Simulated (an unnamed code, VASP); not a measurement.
# TiNi in two plane-wave programs, part 2 of 2

One calculation is typed for both programs; each brings its own data sets. How far apart do they land? The cell is taken from a series of runs on this material, whose earlier steps may have relaxed, scaled, displaced or heated it; both programs get it as it stands.

VASP 6.6.1 and the unnamed code.

So far: The starting structure; VASP: zone-centre phonons, PBEsol.

## Step 3: unnamed code: zone-centre phonons, PBEsol

Level of this step: the unnamed code beside VASP: Kohn-Sham DFT, plane waves, PBEsol (unnamed code).

The unnamed code runs on its default PAW (the set named soft_2) files.

The same cell, functional, mesh and smearing now go to the unnamed code, which takes its cutoff from its data sets.

input.yaml reads:

```yaml
crystal:
  lattice:
    - [2.9990137404, 0.0, 0.0]
    - [0.0, 2.9990137404, 0.0]
    - [0.0, 0.0, 2.9990137404]
  atoms:
    - { symbol: Ti, position: [0.5, 0.5, 0.5] }
    - { symbol: Ni, position: [0.0, 0.0, 0.0] }
kpoints:
  mp_grid: { grid: [12, 12, 12] }
hamiltonian:
  xc: pbesol
scf:
  occupations: { method: methfessel_paxton, width: 0.15 }
output:
  eigenvalues: true
phonons:
  method: dfpt
  qmesh: [4, 4, 4]
  temperatures: { t_max: 1000, t_step: 50 }
  qpath:
    path:
      - [[0.0, 0.0, 0.0], [0.0, 0.5, 0.0], [0.5, 0.5, 0.0], [0.0, 0.0, 0.0], [0.5, 0.5, 0.5], [0.0, 0.5, 0.0]]
      - [[0.5, 0.5, 0.5], [0.5, 0.5, 0.0]]
    npoints: 10
```

Started as:

```
$ dft run input.yaml --threads 4 --pin off --max-ram 7168MiB --backend cpu --events-out ev --progress --plain --runs-dir out
```

Numbers of over 12 decimals in the logs are rounded to 6 here.

What it wrote:

```text
Engine: dft, aarch64-unknown-linux-gnu
Pseudopotentials: kind: paw
Pseudopotential: Ti, paw, valence charge 12, recommended cutoff 420 eV (normal), Ti.paw
Pseudopotential: Ni, paw, valence charge 18, recommended cutoff 420 eV (normal), Ni.paw
Functional definition: PBEsol
  exchange = pbesol_x
  correlation = pbesol_c
Crystal: 2 atoms, lattice volume = 26.973 Å³
Basis set: ecut = 420 eV, 515 PW (Γ), exchange–correlation on 48×48×48 points (8 copies of the dense FFT grid, shifted against one another)
Bands: 19, of which v1, the nominal top of the filled ones, is band 15 counted from 1 (14 counted from 0)
Symmetry: 48 space group operations
k-points: 84 of 1728
Non-local potential: Ti, projectors of the file, l = 0: 3, l = 1: 2, l = 2: 3, l = 3: 1
Non-local potential: Ni, projectors of the file, l = 0: 3, l = 1: 2, l = 2: 3, l = 3: 1
PAW form: soft (Blöchl's): semilocal exchange-correlation on the pseudo side does not see the compensation charge
PAW frozen core: Ti, regenerated for the run's functional, and the local potential with it (the file was generated under x = pbe(κ = 0.804, μ = 0.219515), c = pbe(β = 0.066725))
PAW frozen core: Ni, regenerated for the run's functional, and the local potential with it (the file was generated under x = pbe(κ = 0.804, μ = 0.219515), c = pbe(β = 0.066725))
PAW one-centre angular grid: Ti, 590 points (default); XC on 64 Gauss nodes
PAW one-centre angular grid: Ni, 590 points (default); XC on 64 Gauss nodes
Initial density: superposition of atomic densities (neutral atoms: chi_scale 0, normalization atom), corrected by the library's trained network
Initial wavefunctions: pseudopotential atomic-orbital guess
Functional: x = pbesol(κ = 0.804, μ = 0.123457), c = pbesol(β = 0.046)
SCF iter   1: F=—  HF=-8279.603273 eV  |F-HF|=—  |Δ(HF+E_count)|=         —  Δρ=2.86e-2  dr2=1.47e-1  ethr=1.77e-3  ⟨swp⟩=4.0  Hψ=5886  notcnv=0
preconditioner: auto → none  [metal: Δε(μ)=0.017 eV  Ē_g=4.012 eV  σ=0.150 eV  W_gap=0.09  n_scr=6 (ndim 8)  ℏωp=26.8 eV  f_vac=0.000  D(μ)=3.46/eV (n_scr^D=56)  sad-step TF]
SCF iter   2: F=—  HF=-8279.590108 eV  |F-HF|=—  |Δ(HF+E_count)|=   1.32e-2  S|Δr|=    0.00e0  Δρ=8.40e-3  dr2=1.49e-2  ethr=4.90e-4  ⟨swp⟩=2.0  Hψ=2528  notcnv=0
SCF iter   3: F=—  HF=-8279.588695 eV  |F-HF|=—  |Δ(HF+E_count)|=   1.41e-3  S|Δr|=    0.00e0  Δρ=1.67e-3  dr2=5.73e-4  ethr=4.96e-5  ⟨swp⟩=1.0  Hψ=1596  notcnv=0
SCF iter   4: F=—  HF=-8279.588652 eV  |F-HF|=—  |Δ(HF+E_count)|=   4.33e-5  S|Δr|=    0.00e0  Δρ=1.93e-4  dr2=3.23e-6  ethr=1.91e-6  ⟨swp⟩=1.7  Hψ=1784  notcnv=0
SCF iter   5: F=—  HF=-8279.588654 eV  |F-HF|=—  |Δ(HF+E_count)|=   1.68e-6  S|Δr|=    0.00e0  Δρ=3.14e-5  dr2=1.24e-7  ethr=1.08e-8  ⟨swp⟩=2.1  Hψ=2799  notcnv=0
SCF iter   6: F=—  HF=-8279.588654 eV  |F-HF|=—  |Δ(HF+E_count)|=   1.39e-8  S|Δr|=    0.00e0  Δρ=1.22e-5  dr2=2.44e-8  ethr=4.13e-10  ⟨swp⟩=2.7  Hψ=3004  notcnv=0
SCF iter   7: F=—  HF=-8279.588654 eV  |F-HF|=—  |Δ(HF+E_count)|=   4.56e-9  S|Δr|=    0.00e0  Δρ=9.51e-7  dr2=2.01e-10  ethr=8.15e-11  ⟨swp⟩=2.0  Hψ=2132  notcnv=0
SCF iter   8: F=-8279.588654 eV  HF=-8279.588654 eV  |F-HF|=3.64e-12  |Δ(HF+E_count)|=    0.00e0  S|Δr|=    0.00e0  Δρ=9.24e-8  dr2=1.92e-12  ethr=1.00e-12  ⟨swp⟩=5.4  Hψ=7139  notcnv=0
SCF 1 converged in 8 iterations: F = -8279.588654 eV  dr2 = 1.92e-12
  greatest PAW one-centre occupation: 1.001 electrons in one spin orbital (limit 2), on the Ni atom at site 1 (counted from 0), in its partial waves of l = 1
Initial density: read from a saved state, or passed on in memory by an earlier SCF of this step, an earlier step, the calling program or the single point that the run made first
iter 1 solved again at ethr=1.17e-9 eV; its pass at ethr=3.10e-3 eV (dr2=3.51e-7 eV) is discarded
SCF iter   1: F=—  HF=-8279.588654 eV  |F-HF|=—  |Δ(HF+E_count)|=         —  Δρ=3.59e-7  dr2=2.77e-11  ethr=1.17e-9  ⟨swp⟩=4.2  Hψ=12299  notcnv=0
preconditioner: auto → none  [metal: Δε(μ)=0.020 eV  Ē_g=4.031 eV  σ=0.150 eV  W_gap=0.11  n_scr=6 (ndim 8)  ℏωp=26.8 eV  f_vac=0.000  D(μ)=3.61/eV (n_scr^D=56)]
SCF iter   2: F=—  HF=-8279.588654 eV  |F-HF|=—  |Δ(HF+E_count)|=  3.64e-12  S|Δr|=    0.00e0  Δρ=3.53e-7  dr2=2.54e-11  ethr=1.00e-12  ⟨swp⟩=2.5  Hψ=2751  notcnv=0
SCF iter   3: F=-8279.588654 eV  HF=-8279.588654 eV  |F-HF|=9.09e-12  |Δ(HF+E_count)|=  1.82e-12  S|Δr|=    0.00e0  Δρ=2.00e-7  dr2=9.04e-12  ethr=1.00e-12  ⟨swp⟩=1.5  Hψ=3698  notcnv=0
SCF 2 converged in 3 iterations: F = -8279.588654 eV  dr2 = 9.04e-12
phonons: the bands overlap, so this run is a metal and interpolates without the dipole-dipole term. If the crystal is really an insulator or semiconductor, its LO-TO splitting is missing
NSCF: frozen V_eff on 84 k-points
NSCF: frozen V_eff on 196 k-points
DFPT response loops at q = (0, 0, 0) (fractional): preconditioner auto → Kerker (q_TF=auto, 2.777 Å⁻¹) (partly filled bands, converged f_vac=0.000); β = 1.00, the filter's whole step (`scf.mixing.beta` (0.50) is not read by the response loops under this deck's `scf.mixing.preconditioner`; to damp them name `kerker` or `kerker_dos`, under which they read `scf.mixing.beta`, and type it under 1.00, their step now; both keys bind the ground state too); Broyden in place of MSR1
NSCF: frozen V_eff on 1176 k-points
DFPT response loops at q = (0, 0, 0.25) (fractional): mixed as the last ones told, above
NSCF: frozen V_eff on 686 k-points
DFPT response loops at q = (0, 0, -0.5) (fractional): mixed as the last ones told, above
NSCF: frozen V_eff on 2016 k-points
DFPT response loops at q = (0, 0.25, 0.25) (fractional): mixed as the last ones told, above
NSCF: frozen V_eff on 1176 k-points
DFPT response loops at q = (0, 0.25, -0.5) (fractional): mixed as the last ones told, above
NSCF: frozen V_eff on 686 k-points
DFPT response loops at q = (0, -0.5, -0.5) (fractional): mixed as the last ones told, above
NSCF: frozen V_eff on 1872 k-points
DFPT response loops at q = (0.25, 0.25, 0.25) (fractional): mixed as the last ones told, above
NSCF: frozen V_eff on 2016 k-points
DFPT response loops at q = (0.25, 0.25, -0.5) (fractional): mixed as the last ones told, above
NSCF: frozen V_eff on 1176 k-points
DFPT response loops at q = (0.25, -0.5, -0.5) (fractional): mixed as the last ones told, above
NSCF: frozen V_eff on 392 k-points
DFPT response loops at q = (-0.5, -0.5, -0.5) (fractional): mixed as the last ones told, above
SCF converged after 8 iterations
Stability not checked: this state was not tested for a lower state beside it, because cold or Methfessel-Paxton smearing, or corrected tetrahedra, fill the levels in a way that the test cannot read (fill_not_monotonic; see scf.lower_state_search)
Free energy (F): -8279.588654 eV
Harris-Foulkes:  -8279.588654 eV  (|F-HF|=3.64e-12)
Internal energy: -8279.583869 eV  (E = F + TS)
E sigma→0 (E₀):  -8279.587458 eV
Entropy (-TS):   -0.004784 eV (-2.392 meV/atom)
Fermi energy:    16.135505 eV
--- Per-component energies (eV) ---
  E_band       = -453.991592
  E_kinetic    = 555.805151
  E_local      = -4593.311149  (includes V_loc(G=0)·N_el)
  E_nonlocal   = 643.024779
  E_hartree    = 1931.957211
  E_xc         = -181.961758
  E_vxc        = -231.869854  (∫ρ·V_xc dr)
  E_paw        = -2615.913114  (= ΣΔE_a)
  E_vpaw       = -691.555623  (= ΣTr[D̂ρ^β])
  E_aug_tail   = 0.000582  (compensation charges beyond the density's cutoff)
  E_ewald      = -4019.522245
  E_core_change = 0.336673  (= ΣΔE_core)
  E_smearing   = -0.004784  (= −TS)
  E_closure    = 0.000000  (closes the sum)
  Σ components = -8279.588654   (vs F -8279.588654, Δ=0.00e0)
--- Band table (eV; the first three rows and the last of 84) ---
  k-point 0: bands = [... 11 lower, 14.1507, 14.1507, 14.1507, 16.5739, 16.5739, 18.7130, 18.7130, 18.7130]
  k-point 1: bands = [... 11 lower, 14.1412, 14.1412, 14.1696, 16.5172, 16.5958, 18.5318, 18.5318, 18.6904]
  k-point 2: bands = [... 11 lower, 14.1168, 14.1168, 14.2222, 16.3524, 16.6309, 18.0956, 18.0956, 18.6278]
  k-point 83: bands = [... 11 lower, 13.9775, 13.9775, 13.9775, 14.8760, 14.8760, 19.2425, 19.2425, 22.1544]
--- Phonons (Γ-DFPT): 2 representative perturbations + reference (Σ response iterations 6) ---
  ASR residual: 1.141e-4 → 0.000e0 eV/Å²; symmetrization residual: 1.256e-6 eV/Å²
  ASR residual per site (eV/Å²): 7.26e-6 1.14e-4
  Γ frequencies (cm⁻¹): 0.00 0.00 0.00 199.64 199.64 199.64
--- Phonons (arbitrary-q DFPT): 10 irreducible q on the 4×4×4 mesh ---
  q = [0.0000, 0.0000, 0.0000] (star 1, of the zone-centre solve; hermiticity 6.50e-7, symmetrization 4.16e-12): -0.00 -0.00 -0.00 199.64 199.64 199.64
  q = [0.0000, 0.0000, 0.2500] (star 6, 4 solved perturbations in 1848 linear systems a pass and spin channel, the states on 588 of 1728 k-point pairs; hermiticity 1.96e-6, symmetrization 1.68e-12): 63.89 63.89 97.00 185.91 185.91 199.61
  q = [0.0000, 0.0000, -0.5000] (star 3, 4 solved perturbations in 1078 linear systems a pass and spin channel, the states on 343 of 1728 k-point pairs; hermiticity 2.44e-14, symmetrization 7.91e-13): 81.01 122.66 122.66 155.60 155.60 276.36
  q = [0.0000, 0.2500, 0.2500] (star 12, 4 solved perturbations in 3108 linear systems a pass and spin channel, the states on 1008 of 1728 k-point pairs; hermiticity 1.42e-6, symmetrization 7.50e-13): -30.69 69.44 87.90 168.47 201.62 204.15
  q = [0.0000, 0.2500, -0.5000] (star 12, 6 solved perturbations on 588 of 1728 k-point pairs; hermiticity 9.07e-7, symmetrization 7.36e-14): -58.09 49.21 113.60 147.50 206.10 266.41
  q = [0.0000, -0.5000, -0.5000] (star 3, 4 solved perturbations in 1078 linear systems a pass and spin channel, the states on 343 of 1728 k-point pairs; hermiticity 1.69e-6, symmetrization 1.00e-13): -94.06 -94.06 97.72 141.75 251.89 251.89
  q = [0.2500, 0.2500, 0.2500] (star 8, 2 solved perturbations on 936 of 1728 k-point pairs; hermiticity 1.33e-6, symmetrization 1.42e-12): -60.08 46.63 46.63 196.89 196.89 204.57
  q = [0.2500, 0.2500, -0.5000] (star 12, 4 solved perturbations in 3108 linear systems a pass and spin channel, the states on 1008 of 1728 k-point pairs; hermiticity 9.27e-7, symmetrization 1.45e-12): -79.56 36.85 92.46 183.27 195.20 258.60
  q = [0.2500, -0.5000, -0.5000] (star 6, 4 solved perturbations in 1848 linear systems a pass and spin channel, the states on 588 of 1728 k-point pairs; hermiticity 1.56e-6, symmetrization 5.07e-13): -54.90 -54.90 79.80 172.06 251.62 251.62
  q = [-0.5000, -0.5000, -0.5000] (star 1, 2 solved perturbations on 196 of 1728 k-point pairs; hermiticity 6.90e-14, symmetrization 2.21e-12): 23.30 23.30 23.30 249.40 249.40 249.40
  sum rule: each row above includes the acoustic sum rule's correction from the zone centre's row sums; it moved no ω² by more than (0.73 cm⁻¹)²
  mesh force constants: q→R imaginary residual 2.02e-18; ASR residual 1.141e-4 → 0.000e0 eV/Å²; symmetrization residual 5.329e-15 eV/Å²
  interpolated dispersion: 62 rows × 6 modes
  density of states and harmonic sums: on the 24×24×24 q-mesh, interpolated from the force constants of a 4×4×4 supercell (no non-analytic term)
  largest difference from the sums on the solved wave vectors: F 2.11e-2 eV, S 3.21e-5 and C_V 1.11e-5 eV/K
  zero-point energy: 0.046675 eV/cell   skipped modes (ω ≤ 0): 504, of them read as no rigid motion or as one in doubt: 501 (1.144e0 modes/cell left out, lowest -94.06 cm⁻¹)   left out of the sums: 1.91e-1 of the cell's modes: C_V's classical limit lies that fraction below 3 k_B per atom; for a crystal, a wire or a layer, F and S can be off by more, and a phonons.interpolated_qmesh denser along its periods is the remedy for the sampling
```

Wall time 4.2 min (4 threads of Arm Neoverse V2, shared host); peak memory 1.7 GiB.

## Step 4: Differences

Known differences besides the potentials themselves: VASP's run holds the zone centre alone; the data sets hold 30 valence electrons in the unnamed code (on its default PAW (the set named soft_2) files) and 22 in VASP; the cutoff is 420 eV in the unnamed code and 600 eV in VASP; the unnamed code makes its cores anew for this functional, VASP keeps those of its PBE data sets. Total energies have different zeros and are not compared.

Both answers:

| quantity | unnamed code | VASP | difference |
| --- | --- | --- | --- |
| optical mode 1 to 3 (cm⁻¹) | 199.6 | 200.3 | -0.32 % |

Modes are paired by rising frequency, not by their patterns, so a pair may set unlike modes beside each other; they are those without the splitting of longitudinal modes.

## Step 5: Summary of results

| Property | Result |
| --- | --- |
| r.m.s. difference of the optical zone-centre modes, each program's sorted by frequency (zone-centre phonons, PBEsol) | 0.64 cm⁻¹ |

The r.m.s. difference of the optical zone-centre modes, each program's sorted by frequency is 0.64 cm⁻¹ (zone-centre phonons, PBEsol). The data sets hold unlike numbers of valence electrons (30 in the unnamed code and 22 in VASP), so part of the differences may come from the potentials. Such differences can come from data sets, numerical settings and the points named under the comparisons, not from the functional's error against experiment.

[Lines on the potential files, build, host, timing and source positions are cut from VASP's logs without a mark.]

[Logs are printed without paths, hosts, clocks, repeated set-up lines and the standing remarks that a program may print on its own settings, such as how far it seeks lower states.]

[Hosts, paths, dates, database ids (printed as entryN), source tags and the programs' standing remarks are cut or masked in the printed files.]

[VASP runs that did not converge can be left out without a line of their own.]
